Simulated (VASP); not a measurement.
# MnAs (P6_3/mmc) in VASP: single point with PBE

Aim: the single point of MnAs with PBE.

All numbers are computed with VASP 6.6.1; they aren't measurements. Logs are shortened: lines on timing, memory, paths and dates and some standing lists are left out, and cuts for length are marked.

## (1) The cell of the first run

The structure is hexagonal, space group P6_3/mmc (No. 194). The conventional cell has a = 3.710 Å, b = 3.710 Å, c = 5.691 Å, α = 90.00°, β = 90.00°, γ = 120.00°. Mn (site symmetry -3m) has 6 As at 2.57 Å and 2 Mn at 2.85 Å within 3.4 Å. Within 3.4 Å of As (site symmetry -6m2) lie 6 Mn at 2.57 Å.

## (2) Single point, PBE, collinear spin, ferromagnetic start

INCAR reads:

```
PREC     = Accurate       # precision mode
ENCUT    = 520            # plane-wave cutoff, eV
EDIFF    = 1E-6           # SCF threshold, eV
ISMEAR   = -1             # smearing method
SIGMA    = 0.1            # smearing width, eV
LREAL    = F              # projectors in reciprocal space
LASPH    = T              # aspherical terms in the spheres
NELM     = 150            # most SCF steps
ALGO     = Normal         # electronic algorithm
ISIF     = 2              # what is computed and relaxed
LWAVE    = F              # write WAVECAR
LCHARG   = F              # write CHGCAR
ISPIN    = 2              # spin polarisation
MAGMOM   = 3.5 3.5 3.5 3.5 0 0 0 0 # initial moments
LORBIT   = 11             # projections on sites
LMAXMIX  = 4              # l up to which the mixer works
GGA      = PE             # functional
NBANDS   = 50             # bands
KPAR     = 4
```

KPOINTS reads:

```
regular mesh
0
Gamma
  10 7 6
```

POSCAR reads:

```
MnAs
1.0
   -3.7100000000      0.0000000000      0.0000000000
    0.0000000000      0.0000000000     -5.6910000000
    0.0000000000     -6.4259084960      0.0000000000
Mn As
4 4
Direct
    0.5000000000      0.0000000000      0.5000000000
    0.0000000000      0.0000000000      0.0000000000
    0.5000000000      0.5000000000      0.5000000000
    0.0000000000      0.5000000000      0.0000000000
    0.5000000010      0.7500000000      0.1666666660
    0.0000000000      0.7500000000      0.6666666660
    0.0000000000      0.2500000000      0.3333333340
    0.4999999990      0.2500000000      0.8333333340
```

Potentials or basis: VASP PAW PBE potentials, release 64 (Mn_pv, As).

Launch:

```sh
$ cat potpaw_PBE.64/Mn_pv/POTCAR potpaw_PBE.64/As/POTCAR > POTCAR
$ mpirun -np 4 vasp_std > vasp.out
```

OUTCAR:

```text
PREC = Accurate
   ENCUT = 520
   EDIFF = 1E-6
   ISMEAR = -1
   LREAL = F
   LASPH = T
   NELM = 150
   ISIF = 2
   ISPIN = 2
   LORBIT = 11
   GGA = PE

 ion  position               nearest neighbor table
   1  0.500  0.000  0.500-   6 2.57   7 2.57   6 2.57   7 2.57   5 2.57   8 2.57   3 2.85   3 2.85

   2  0.000  0.000  0.000-   5 2.57   8 2.57   5 2.57   8 2.57   6 2.57   7 2.57   4 2.85   4 2.85

   3  0.500  0.500  0.500-   6 2.57   7 2.57   6 2.57   7 2.57   5 2.57   8 2.57   1 2.85   1 2.85

   4  0.000  0.500  0.000-   5 2.57   8 2.57   5 2.57   8 2.57   6 2.57   7 2.57   2 2.85   2 2.85

   5  0.500  0.750  0.167-   2 2.57   4 2.57   2 2.57   4 2.57   3 2.57   1 2.57
   6  0.000  0.750  0.667-   1 2.57   3 2.57   1 2.57   3 2.57   2 2.57   4 2.57
   7  0.000  0.250  0.333-   1 2.57   3 2.57   1 2.57   3 2.57   2 2.57   4 2.57
   8  0.500  0.250  0.833-   2 2.57   4 2.57   2 2.57   4 2.57   3 2.57   1 2.57

  LATTYP: Found a simple orthorhombic cell.
 ALAT       =     3.7100000000
 B/A-ratio  =     1.5339622642
 C/A-ratio  =     1.7320508075

  Lattice vectors:

 A1 = (  -3.7100000000,   0.0000000000,   0.0000000000)
 A2 = (   0.0000000000,   0.0000000000,  -5.6910000000)
 A3 = (   0.0000000000,  -6.4259084960,   0.0000000000)

Analysis of symmetry for initial positions (statically):
=====================================================================
 Subroutine PRICEL returns following result:

  LATTYP: Found a hexagonal cell.
 ALAT       =     3.7100000000
 C/A-ratio  =     1.5339622642
[... 12 lines left out ...]
 Subroutine GETGRP returns: Found  8 space group operations
 (whereof  4 operations were pure point group operations)
 out of a pool of  8 trial point group operations.

The static configuration has the point symmetry C_2h.
 The point group associated with its full space group is D_2h.

Analysis of symmetry for dynamics (positions and initial velocities):
=====================================================================
 Subroutine PRICEL returns following result:

  LATTYP: Found a hexagonal cell.
 ALAT       =     3.7100000000
 C/A-ratio  =     1.5339622642
[... 12 lines left out ...]
 Subroutine GETGRP returns: Found  8 space group operations
 (whereof  4 operations were pure point group operations)
 out of a pool of  8 trial point group operations.

The dynamic configuration has the point symmetry C_2h.
 The point group associated with its full space group is D_2h.

Analysis of structural, dynamic, and magnetic symmetry:
=====================================================================
[... 169 lines left out ...]
  ---------------------------------------------------
  free energy    TOTEN  =       -56.53411654 eV

  energy without entropy =      -56.36132065  energy(sigma->0) =      -56.44771860

 E-fermi :   6.8140     XC(G=0): -11.1675

 val. band max:        6.8071306632   @ k =   0.0000   0.1429   0.1667
 cond. band min:       6.8142486270   @ k =   0.1000   0.0000   0.0000
 fundamental gap:      0.0071179638
 Fermi energy:         6.8139876767

 spin component 1

 k-point     1 :       0.0000    0.0000    0.0000
  band No.  band energies     occupation
      1     -43.1228      1.00000
      2     -43.1178      1.00000
      3     -43.1160      1.00000
      4     -43.1158      1.00000
      5     -43.1125      1.00000
      6     -43.1081      1.00000
[... 1213 lines left out ...]
     47       9.3216      0.00000
     48       9.3216      0.00000

 [... further k-points ...]

 spin component 2

 k-point     1 :       0.0000    0.0000    0.0000
  band No.  band energies     occupation
      1     -39.7117      1.00000
      2     -39.7076      1.00000
      3     -39.7057      1.00000
      4     -39.7057      1.00000
      5     -39.7033      1.00000
      6     -39.7026      1.00000
[... 1213 lines left out ...]
     47      10.5523      0.00000
     48      10.5523      0.00000

 [... further k-points ...]

 [bands above 48 left out]

------------------------ aborting loop because EDIFF is reached ----------------------------------------

  FORCE on cell =-STRESS in cart. coord.  units (eV):
  Direction    XX          YY          ZZ          XY          YZ          ZX
  --------------------------------------------------------------------------------------
  -------------------------------------------------------------------------------------
  Total       -2.4390635     -2.4142127     -4.2934308      0.0000000     -0.0000000      0.0000000
  in kB      -28.8029287    -28.5094663    -50.7011747      0.0000000     -0.0000000      0.0000000
  external PRESSURE =     -36.0045232 kB  Pullay stress =       0.0000000 kB

 VOLUME and BASIS-vectors are now :
 -----------------------------------------------------------------------------
  energy-cutoff  :      520.00
  volume of cell :      135.67
      direct lattice vectors                 reciprocal lattice vectors
    -3.710000000  0.000000000  0.000000000    -0.269541779  0.000000000  0.000000000
     0.000000000  0.000000000 -5.691000000     0.000000000  0.000000000 -0.175716043
     0.000000000 -6.425908496  0.000000000     0.000000000 -0.155620019  0.000000000

 POSITION                                       TOTAL-FORCE (eV/Angst)
 -----------------------------------------------------------------------------------
     -1.85500     -3.21295      0.00000        -0.000000      0.000000      0.000000
      0.00000      0.00000      0.00000        -0.000000      0.000000     -0.000000
     -1.85500     -3.21295     -2.84550        -0.000000      0.000000      0.000000
      0.00000      0.00000     -2.84550        -0.000000      0.000000      0.000000
     -1.85500     -1.07098     -4.26825        -0.000000      0.003527     -0.000000
      0.00000     -4.28394     -4.26825        -0.000000      0.003527      0.000000
      0.00000     -2.14197     -1.42275         0.000000     -0.003527     -0.000000
     -1.85500     -5.35492     -1.42275         0.000000     -0.003527      0.000000
 -----------------------------------------------------------------------------------
    total drift:                               -0.000000     -0.000000     -0.000000

  FREE ENERGIE OF THE ION-ELECTRON SYSTEM (eV)
  ---------------------------------------------------
  free  energy   TOTEN  =       -56.5341165434 eV

  energy  without entropy=      -56.3613206489  energy(sigma->0) =      -56.44771860

 total charge

# of ion       s       p       d       tot
------------------------------------------
    1        0.279   6.239   5.060  11.577
    2        0.279   6.239   5.060  11.577
    3        0.279   6.239   5.060  11.577
    4        0.279   6.239   5.060  11.577
    5        1.226   1.508   0.050   2.784
    6        1.226   1.508   0.050   2.784
    7        1.226   1.508   0.050   2.784
    8        1.226   1.508   0.050   2.784
--------------------------------------------------
tot          6.020  30.987  20.437  57.444

 magnetization (x)

# of ion       s       p       d       tot
------------------------------------------
    1        0.036   0.024   3.113   3.172
    2        0.036   0.024   3.113   3.172
    3        0.036   0.024   3.113   3.172
    4        0.036   0.024   3.113   3.172
    5        0.009  -0.143   0.007  -0.127
    6        0.009  -0.143   0.007  -0.127
    7        0.009  -0.143   0.007  -0.127
    8        0.009  -0.143   0.007  -0.127
--------------------------------------------------
tot          0.180  -0.479  12.481  12.183
```

OSZICAR:

```text
N       E                     dE             d eps       ncg     rms          rms(c)
DAV:   1     0.799597007173E+03    0.79960E+03   -0.38624E+04 20912   0.157E+03
DAV:   2     0.706801422996E+01   -0.79253E+03   -0.75518E+03 19410   0.453E+02
DAV:   3    -0.593038943325E+02   -0.66372E+02   -0.63050E+02 23052   0.134E+02
DAV:   4    -0.619299159421E+02   -0.26260E+01   -0.26038E+01 21224   0.235E+01
DAV:   5    -0.619670357100E+02   -0.37120E-01   -0.37065E-01 22004   0.337E+00    0.243E+01
DAV:   6    -0.639961866348E+02   -0.20292E+01   -0.80663E+01 21764   0.647E+01    0.311E+01
DAV:   7    -0.562274928091E+02    0.77687E+01   -0.28661E+01 20088   0.459E+01    0.769E+00
DAV:   8    -0.565512050360E+02   -0.32371E+00   -0.27476E+00 20156   0.618E+00    0.431E+00
DAV:   9    -0.565225092597E+02    0.28696E-01   -0.42140E-01 20842   0.418E+00    0.189E+00
DAV:  10    -0.565284787428E+02   -0.59695E-02   -0.59370E-02 20024   0.123E+00    0.104E+00
DAV:  11    -0.565336270686E+02   -0.51483E-02   -0.17069E-02 21046   0.821E-01    0.310E-01
DAV:  12    -0.565341428684E+02   -0.51580E-03   -0.20875E-03 21752   0.243E-01    0.945E-02
DAV:  13    -0.565341030110E+02    0.39857E-04   -0.21008E-04 23784   0.713E-02    0.362E-02
DAV:  14    -0.565341174654E+02   -0.14454E-04   -0.82905E-05 18932   0.408E-02    0.150E-02
DAV:  15    -0.565341165434E+02    0.92194E-06   -0.40652E-06 18024   0.104E-02
   1 F= -.56534117E+02 E0= -.56447719E+02  d E =-.172796E+00  mag=    12.4193
```

It took 3.3 min on 4 MPI ranks of AMD EPYC 9R45 (Zen 5), shared host; peak memory 0.87 GiB.

Results:

* Free energy: -56.5341 eV
* Pressure: -3.6 GPa
* Largest force: 0.004 eV/Å
* Net moment: 12.42 μB per cell
* Site moments: Mn +3.17; As -0.13 μB
* Valence electrons inside the program's atomic spheres: Mn 11.58; As 2.78

Forces in eV/Å, atoms in the order of the input:
```
Mn   0.000  0.000  0.000
Mn   0.000  0.000  0.000
Mn   0.000  0.000  0.000
Mn   0.000  0.000  0.000
As   0.000  0.004  0.000
As   0.000  0.004  0.000
As   0.000 -0.004  0.000
As   0.000 -0.004  0.000
```

Caveat: the cell stands under tension; the run started ferromagnetic, and an antiferromagnetic order may lie lower in energy.
